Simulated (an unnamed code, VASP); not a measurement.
# ZrSe2: VASP beside the unnamed code

Aim: how closely do two programs agree when they are given the same cell, functional and k mesh?

Main program and level: unnamed code; plane waves, with VASP 6.6.1 beside it; single point at PBEsol.

## 1. The starting structure

Symmetry: P-3m1, No. 164, trigonal system. Conventional cell: a = 3.811 Å, b = 3.811 Å, c = 6.400 Å, α = 90.00°, β = 90.00°, γ = 120.00°. Nearest to Zr lie 6 Se at 2.70 Å. Nearest to Se lie 3 Zr at 2.70 Å. Farther neighbours and most contacts between anions are not listed.

As a file:

```cif
data_structure
_symmetry_space_group_name_H-M 'P 1'
_symmetry_Int_Tables_number 1
_cell_length_a 3.8112
_cell_length_b 3.8112
_cell_length_c 6.3999
_cell_angle_alpha 90.000
_cell_angle_beta 90.000
_cell_angle_gamma 120.000
_cell_volume 80.50
loop_
_atom_site_label
_atom_site_type_symbol
_atom_site_fract_x
_atom_site_fract_y
_atom_site_fract_z
_atom_site_occupancy
Zr1 Zr 0.00000 0.00000 0.00000 1
Se2 Se 0.33333 0.66667 0.24412 1
Se3 Se 0.66667 0.33333 0.75588 1
```

## 2. VASP: single point, PBEsol

A single point gives forces, pressure and levels at one fixed geometry, so differences don't come from the geometry; what else differs is listed under the comparison.

Lines of VASP's logs that name or quote its potential files are left out.

Input file INCAR:

```
SYSTEM = ZrSe2
PREC = Accurate
ENCUT = 400
EDIFF = 1E-05
NELM = 100
ISMEAR = 0
SIGMA = 0.05
LREAL = .FALSE.
ALGO = Normal
GGA = PS
NBANDS = 18
LASPH = .TRUE.
LORBIT = 11
LWAVE = .FALSE.
LCHARG = .FALSE.
KPAR = 4
```

Input file POSCAR:

```
ZrSe2
1.0
    3.8111525102      0.0000000000      0.0000000000
   -1.9055762551      3.3005548915      0.0000000000
    0.0000000000      0.0000000000      6.3999068900
Zr Se
1 2
Direct
    0.0000000000      0.0000000000      0.0000000000
    0.3333333333      0.6666666667      0.2441175900
    0.6666666667      0.3333333333      0.7558824100
```

Input file KPOINTS:

```
Automatic mesh
0
Gamma
10 10 6
0 0 0
```

Potentials, in the order of the species: Zr_sv and Se (PBE family, release 64).

Started as:

```console
$ mpirun -np 4 vasp_std
```

Numbers of over 12 decimals in the logs are rounded to 6 here.

Output:

```text
[banner, memory and clock lines left out]
running    4 mpi-ranks, on    1 nodes
 distrk:  each k-point on    1 cores,    4 groups
 distr:  one band on    1 cores,    1 groups

 POSCAR found type information on POSCAR ZrSe
 POSCAR found :  2 types and       3 ions
|                                                                             |
|               ----> ADVICE to this user running VASP <----                  |
|                                                                             |
|     You enforced a specific xc type in the INCAR file but a different       |
|     [... a line on the potential file left out ...]
|     I HOPE YOU KNOW WHAT YOU ARE DOING!                                     |
|                                                                             |

 LDA part: xc-table for (Slater+PW92), standard interpolation
 POSCAR, INCAR and KPOINTS ok, starting setup
 FFT: planning ... GRIDC
 FFT: planning ... GRID_SOFT
 FFT: planning ... GRID
 WAVECAR not read
 entering main loop
       N       E                     dE             d eps       ncg     rms          rms(c)
DAV:   1     0.142677160132E+03    0.14268E+03   -0.10075E+04  2592   0.986E+02
DAV:   2    -0.142673976356E+02   -0.15694E+03   -0.15406E+03  3392   0.251E+02
DAV:   3    -0.222876958497E+02   -0.80203E+01   -0.79905E+01  4300   0.522E+01
DAV:   4    -0.224674774192E+02   -0.17978E+00   -0.17958E+00  3712   0.672E+00
DAV:   5    -0.224708219010E+02   -0.33445E-02   -0.33435E-02  3832   0.771E-01    0.132E+01
DAV:   6    -0.208601224940E+02    0.16107E+01   -0.55007E+00  2966   0.128E+01    0.528E+00
DAV:   7    -0.207869072383E+02    0.73215E-01   -0.42324E-01  3326   0.361E+00    0.257E+00
DAV:   8    -0.207771258128E+02    0.97814E-02   -0.89372E-02  3402   0.173E+00    0.429E-01
DAV:   9    -0.207773037213E+02   -0.17791E-03   -0.92700E-03  3106   0.676E-01    0.237E-01
DAV:  10    -0.207774547811E+02   -0.15106E-03   -0.87728E-04  3802   0.223E-01    0.876E-02
DAV:  11    -0.207774389482E+02    0.15833E-04   -0.34401E-05  3180   0.369E-02    0.244E-02
DAV:  12    -0.207774462728E+02   -0.73247E-05   -0.22772E-05  2688   0.260E-02
   1 F= -.20777446E+02 E0= -.20777446E+02  d E =-.853030E-10
```

OUTCAR, selected parts (step 2):

```text
ion  position               nearest neighbor table
   1  0.000  0.000  0.000-   2 2.70   3 2.70   2 2.70   3 2.70   3 2.70   2 2.70
   2  0.333  0.667  0.244-   1 2.70   1 2.70   1 2.70
   3  0.667  0.333  0.756-   1 2.70   1 2.70   1 2.70

  LATTYP: Found a hexagonal cell.
 ALAT       =     3.8111525102
 C/A-ratio  =     1.6792576190

 Subroutine GETGRP returns: Found 12 space group operations
 (whereof 12 operations were pure point group operations)

The static configuration has the point symmetry D_3d.

 Found     72 irreducible k-points:

   k-points           NKPTS =     72   k-points in BZ     NKDIM =     72   number of bands    NBANDS=     18

   dimension x,y,z NGX =    28 NGY =   28 NGZ =   42
   dimension x,y,z NGXF=    56 NGYF=   56 NGZF=   84

   ENCUT  =  400.0 eV  29.40 Ry    5.42 a.u.   6.22  6.22 10.44*2*pi/ulx,y,z

   NELECT =      24.0000    total number of electrons

 k-points in reciprocal lattice and weights: Automatic mesh
   0.00000000  0.00000000  0.00000000       0.002
   0.10000000  0.00000000  0.00000000       0.010
   0.20000000  0.00000000  0.00000000       0.010
   0.30000000  0.00000000  0.00000000       0.010
   0.40000000 -0.00000000  0.00000000       0.010
   0.50000000 -0.00000000  0.00000000       0.005
   0.10000000  0.10000000  0.00000000       0.010
   0.20000000  0.10000000  0.00000000       0.020
   0.30000000  0.10000000  0.00000000       0.020
[...]
0.40000000  0.20000000  0.50000000       0.010
   0.30000000  0.30000000  0.50000000       0.010

 average (electrostatic) potential at core
       1 -80.4316       2 -53.6870       3 -53.6870

 E-fermi :   3.8859

 k-point     1 :       0.0000    0.0000    0.0000
  band No.  band energies     occupation
    ...
      8       1.0951      2.00000
      9       1.0951      2.00000
     10       3.5752      2.00000
     11       3.6945      2.00000
     12       3.6945      2.00000
     13       4.7677      0.00000
     14       4.7677      0.00000
     15       5.2550      0.00000
     16       8.0730      0.00000
     17       8.0730      0.00000
    ...

 k-point     2 :       0.1000    0.0000    0.0000
  band No.  band energies     occupation
    ...
      8       0.9363      2.00000
      9       1.1466      2.00000
     10       2.8964      2.00000
     11       3.3418      2.00000
     12       3.6122      2.00000
     13       4.8437      0.00000
     14       5.1377      0.00000
     15       5.4296      0.00000
     16       7.6424      0.00000
     17       8.0308      0.00000
    ...

 k-point     3 :       0.2000    0.0000    0.0000
  band No.  band energies     occupation
    ...
      8       0.6555      2.00000
      9       1.2606      2.00000
     10       1.6221      2.00000
     11       2.8480      2.00000
     12       3.3910      2.00000
     13       4.6780      0.00000
     14       5.6458      0.00000
     15       5.7881      0.00000
     16       7.6157      0.00000
     17       8.0574      0.00000
    ...

  Total       -1.4300626     -1.4300626     -0.6160826     -0.0000000     -0.0000000      0.0000000
  in kB      -28.4609039    -28.4609039    -12.2611883     -0.0000000     -0.0000000      0.0000000
  external PRESSURE =     -23.0609987 kB  Pullay stress =       0.0000000 kB

  energy-cutoff  :      400.00
  volume of cell :       80.50
      direct lattice vectors                 reciprocal lattice vectors
     3.811152510  0.000000000  0.000000000     0.262387820  0.151489679  0.000000000
    -1.905576255  3.300554892  0.000000000     0.000000000  0.302979357  0.000000000
     0.000000000  0.000000000  6.399906890     0.000000000  0.000000000  0.156252273

 POSITION                                       TOTAL-FORCE (eV/Angst)
 -----------------------------------------------------------------------------------
      0.00000      0.00000      0.00000         0.000000      0.000000      0.000000
     -0.00000      2.20037      1.56233        -0.000000     -0.000000     -0.073111
      1.90558      1.10018      4.83758         0.000000      0.000000      0.073111
 -----------------------------------------------------------------------------------
    total drift:                               -0.000000      0.000000     -0.000000

  FREE ENERGIE OF THE ION-ELECTRON SYSTEM (eV)
  ---------------------------------------------------
  free  energy   TOTEN  =       -20.7774462728 eV

  energy  without entropy=      -20.7774462727  energy(sigma->0) =      -20.77744627

 total charge
# of ion       s       p       d       tot
------------------------------------------
    1        2.170   6.003   1.454   9.627
    2        1.463   2.384   0.027   3.874
    3        1.463   2.384   0.027   3.874
--------------------------------------------------
tot          5.095  10.772   1.508  17.375

[... 3 further parts left out ...]
```

The run ends at a pressure of -2.31 GPa, with forces up to 0.073 eV/Å.

## 3. The unnamed code: single point, PBEsol

The unnamed code runs on its default PAW (the set named soft_2) files.

The same cell, functional, mesh and smearing now go to the unnamed code, which takes its cutoff from its data sets.

Input file input.yaml:

```yaml
crystal:
  lattice:
    - [3.8111525102, 0.0, 0.0]
    - [-1.9055762551, 3.3005548915, 0.0]
    - [0.0, 0.0, 6.39990689]
  atoms:
    - { symbol: Zr, position: [0.0, 0.0, 0.0] }
    - { symbol: Se, position: [0.3333333333, 0.6666666667, 0.24411759] }
    - { symbol: Se, position: [0.6666666667, 0.3333333333, 0.75588241] }
hamiltonian:
  xc: pbesol
  pseudopotentials: { kind: paw }
kpoints:
  mp_grid: { grid: [10, 10, 6] }
scf:
  occupations: { method: gaussian, width: 0.05 }
  n_extra_bands: 4
output:
  forces: true
  stress: true
  eigenvalues: true
  write_density: true
  write_potential: true
  elf: true
  volumetric_format: npy
```

Started as:

```console
$ dft run input.yaml --threads 2 --pin off --max-ram 4608MiB --backend cpu --events-out ev --progress --plain --runs-dir out
```

Output:

```text
scf.n_extra_bands = 4 over 22 filled bands (N_el = 44.0): the run solves 26 bands
Engine: dft, aarch64-unknown-linux-gnu
Pseudopotentials: kind: paw
Pseudopotential: Zr, paw, valence charge 12, recommended cutoff 420 eV (normal), Zr.paw
Pseudopotential: Se, paw, valence charge 16, recommended cutoff 420 eV (normal), Se.paw
Functional definition: PBEsol
  exchange = pbesol_x
  correlation = pbesol_c
Crystal: 3 atoms, lattice volume = 80.504 Å³
Basis set: ecut = 420 eV, 1581 PW (Γ), exchange–correlation on 54×54×90 points (8 copies of the dense FFT grid, shifted against one another)
Bands: 26, of which v1, the nominal top of the filled ones, is band 22 counted from 1 (21 counted from 0)
Symmetry: 12 space group operations
Space group: P-3m1 (ITA 164), of the structure as read, at distance tolerance 4.3e-5 Å
k-points: 72 of 600
Non-local potential: Zr, projectors of the file, l = 0: 3, l = 1: 2, l = 2: 2, l = 3: 2
Non-local potential: Se, projectors of the file, l = 0: 2, l = 1: 2, l = 2: 3, l = 3: 1
PAW form: soft (Blöchl's): semilocal exchange-correlation on the pseudo side does not see the compensation charge
PAW frozen core: Zr, regenerated for the run's functional, and the local potential with it (the file was generated under x = pbe(κ = 0.804, μ = 0.219515), c = pbe(β = 0.066725))
PAW frozen core: Se, regenerated for the run's functional, and the local potential with it (the file was generated under x = pbe(κ = 0.804, μ = 0.219515), c = pbe(β = 0.066725))
PAW one-centre angular grid: Zr, 590 points (default); XC on 64 Gauss nodes
PAW one-centre angular grid: Se, 590 points (default); XC on 64 Gauss nodes
Initial density: superposition of atomic densities (neutral atoms: chi_scale 0, normalization atom), corrected by the library's trained network
Initial wavefunctions: pseudopotential atomic-orbital guess
Functional: x = pbesol(κ = 0.804, μ = 0.123457), c = pbesol(β = 0.046)
SCF iter   1: F=—  HF=-14981.046343 eV  |F-HF|=—  |Δ(HF+E_count)|=         —  Δρ=2.42e-3  dr2=6.74e-3  ethr=1.77e-3  ⟨swp⟩=5.8  Hψ=7269  notcnv=0
preconditioner: auto → Resta (q_TF=auto, 2.467 Å⁻¹)  ε∞=6.1  [insulator: Δε(μ)=0.362 eV  Ē_g=7.331 eV  σ=0.050 eV  W_gap=1.00  n_scr=22 (ndim 8)  ℏωp=16.6 eV  f_vac=0.100  D(μ)=0.00/eV (n_scr^D=0)  ε∞_Penn≈6.1]
SCF iter   2: F=—  HF=-14981.044907 eV  |F-HF|=—  |Δ(HF+E_count)|=   1.44e-3  Δρ=1.24e-3  dr2=1.03e-3  ethr=1.53e-5  ⟨swp⟩=2.7  Hψ=4027  notcnv=0
SCF iter   3: F=—  HF=-14981.045041 eV  |F-HF|=—  |Δ(HF+E_count)|=   1.34e-4  Δρ=6.12e-4  dr2=3.12e-4  ethr=2.33e-6  ⟨swp⟩=1.6  Hψ=1933  notcnv=0
SCF iter   4: F=—  HF=-14981.045150 eV  |F-HF|=—  |Δ(HF+E_count)|=   1.09e-4  Δρ=1.03e-4  dr2=1.60e-5  ethr=7.10e-7  ⟨swp⟩=2.0  Hψ=2448  notcnv=0
SCF iter   5: F=—  HF=-14981.045153 eV  |F-HF|=—  |Δ(HF+E_count)|=   3.63e-6  Δρ=3.03e-5  dr2=9.10e-7  ethr=3.63e-8  ⟨swp⟩=2.0  Hψ=2445  notcnv=0
SCF iter   6: F=—  HF=-14981.045155 eV  |F-HF|=—  |Δ(HF+E_count)|=   1.52e-6  Δρ=1.18e-5  dr2=2.26e-7  ethr=2.27e-10  ⟨swp⟩=9.5  Hψ=15807  notcnv=0
SCF iter   7: F=-14981.045155 eV  HF=-14981.045155 eV  |F-HF|=5.57e-9  |Δ(HF+E_count)|=   3.05e-7  Δρ=3.19e-6  dr2=1.68e-8  ethr=2.27e-10  ⟨swp⟩=8.7  Hψ=13526  notcnv=0
SCF 1 converged in 7 iterations: F = -14981.045155 eV  dr2 = 1.68e-8
  greatest PAW one-centre occupation: 1.000 electrons in one spin orbital (limit 2), on the Se atom at site 2 (counted from 0), in its partial waves of l = 2
SCF converged after 7 iterations
Free energy (F): -14981.045155 eV
Harris-Foulkes:  -14981.045155 eV  (|F-HF|=5.57e-9)
Internal energy: -14981.045155 eV  (E = F + TS)
E sigma→0 (E₀):  -14981.045155 eV
Fermi energy:    8.169112 eV
--- Per-component energies (eV) ---
  E_band       = -927.243872
  E_kinetic    = 568.830402
  E_local      = -6099.941869  (includes V_loc(G=0)·N_el)
  E_nonlocal   = -1106.177712
  E_hartree    = 2870.418474
  E_xc         = -367.325562
  E_vxc        = -386.708900  (∫ρ·V_xc dr)
  E_paw        = -6634.552528  (= ΣΔE_a)
  E_vpaw       = 355.918990  (= ΣTr[D̂ρ^β])
  E_aug_tail   = -0.001177  (compensation charges beyond the density's cutoff)
  E_ewald      = -4214.477804
  E_core_change = 2.182621  (= ΣΔE_core)
  E_smearing   = -0.000000  (= −TS)
  E_closure    = 0.000000  (closes the sum)
  Σ components = -14981.045155   (vs F -14981.045155, Δ=0.00e0)
--- Forces (eV/Å), atoms counted from 1 ---
  atom   1  Zr     0.00000000    -0.00000000     0.00000000
  atom   2  Se    -0.00000000    -0.00000000    -0.09936861
  atom   3  Se     0.00000000     0.00000000     0.09936861
  max |Σ_I F_I| component: 1.39e-17 eV/Å
--- Stress (GPa, compression-positive) ---
       -2.929232       0.000000       0.000000
        0.000000      -2.929232       0.000000
        0.000000       0.000000      -1.303613
  P = ⅓ Tr σ = -2.3874 GPa (-23.874 kbar)
--- Band table (eV; the first three rows and the last of 72) ---
  k-point 0: bands = [... 18 lower, 5.3821, 7.8567, 7.9763, 7.9763, 9.0534, 9.0534, 9.5382, 12.3521]
  k-point 1: bands = [... 18 lower, 5.3901, 7.3844, 7.9465, 7.9465, 9.0488, 9.0488, 9.7012, 12.4220]
  k-point 2: bands = [... 18 lower, 5.4063, 6.5455, 7.8881, 7.8881, 9.0392, 9.0392, 9.8561, 12.5666]
  k-point 71: bands = [... 18 lower, 4.9216, 5.6533, 6.0388, 6.1284, 9.6782, 10.0551, 10.4262, 12.4285]
```

It took 6.7 s on 2 threads of Arm Neoverse V1, shared host; peak memory 0.43 GiB.

The run ends at a pressure of -2.39 GPa, with forces up to 0.099 eV/Å.

## 4. Differences

Known differences besides the potentials themselves: the data sets hold 44 valence electrons in the unnamed code (default PAW (the set named soft_2) files) and 24 in VASP; the cutoff is 420 eV in the unnamed code and 400 eV in VASP; the unnamed code makes its cores anew for this functional, VASP keeps those of its PBE data sets. Total energies have different zeros and are not compared.

Compared:

```tsv
quantity	unnamed code	VASP	difference
pressure (GPa)	-2.39	-2.31	-0.08
gap on the k mesh (eV)	0.388	0.385	+0.003
```

Forces (eV/Å; atoms numbered as in POSCAR):

```tsv
atom	unnamed code x, y, z	VASP x, y, z
Zr1	0.000, 0.000, 0.000	0.000, 0.000, 0.000
Se2	0.000, 0.000, -0.099	0.000, 0.000, -0.073
Se3	0.000, 0.000, 0.099	0.000, 0.000, 0.073
```

The forces differ by 12 meV/Å r.m.s., which is 35.9 % of the r.m.s. force of 0.03 eV/Å (both taken over all components). A gap on the mesh is an upper bound, since the band edges may lie between its points. The unnamed code's pressure holds a Pulay correction of 0.02 GPa; VASP's holds none.

## 5. Further runs

Further runs change the set-up of one program: the unnamed code's method, potentials or start, or VASP's data sets, cutoff or form of LDA. The table gives the unnamed code less VASP for each quantity, since a change that brings one quantity closer may part another.

```tsv
run	r.m.s. force difference (meV/Å)	pressure (GPa)	gap on the k mesh (eV)
as above	12	-0.081	0.0032
cores kept as stored	10	-0.053	0.0020
The unnamed code's all-electron LAPW method	12	-0.069	0.0033
The unnamed code's larger PAW set (cutoff 580 eV)	11	-0.065	0.0031
norm-conserving potentials (cutoff 1170 eV)	12	-0.052	0.0024
```

Wall times of the further runs, in the table's order: the unnamed code 5.6 s, the unnamed code 35 s, the unnamed code 9.5 s and the unnamed code 14 s, on 2 threads of Arm Neoverse V1, shared host.

## 6. Outcome

| Item | Value |
| --- | --- |
| r.m.s. force difference (single point, PBEsol) | 12 meV/Å |

What this shows: The r.m.s. force difference is 12 meV/Å (single point, PBEsol), at about the 12 meV/Å picked in this series as the mark of a large difference. Single point, PBEsol, cores kept as stored: the difference in pressure goes from -0.081 to -0.053 GPa; the difference in gap on the k mesh goes from 0.0032 to 0.0020 eV. Single point, PBEsol, norm-conserving potentials (cutoff 1170 eV): the difference in pressure goes from -0.081 to -0.052 GPa; the difference in gap on the k mesh goes from 0.0032 to 0.0024 eV. 1 further run of this series is not shown here. How closely two codes agree says nothing of how well the functional describes the real material.

[Lines on the potential files, build, host, timing and source positions are cut from VASP's logs without a mark.]

[Logs are printed without paths, hosts, clocks, repeated set-up lines and the standing remarks that a program may print on its own settings, such as how far it seeks lower states.]

[Hosts, paths, dates, database ids (printed as entryN), source tags and the programs' standing remarks are cut or masked in the printed files.]
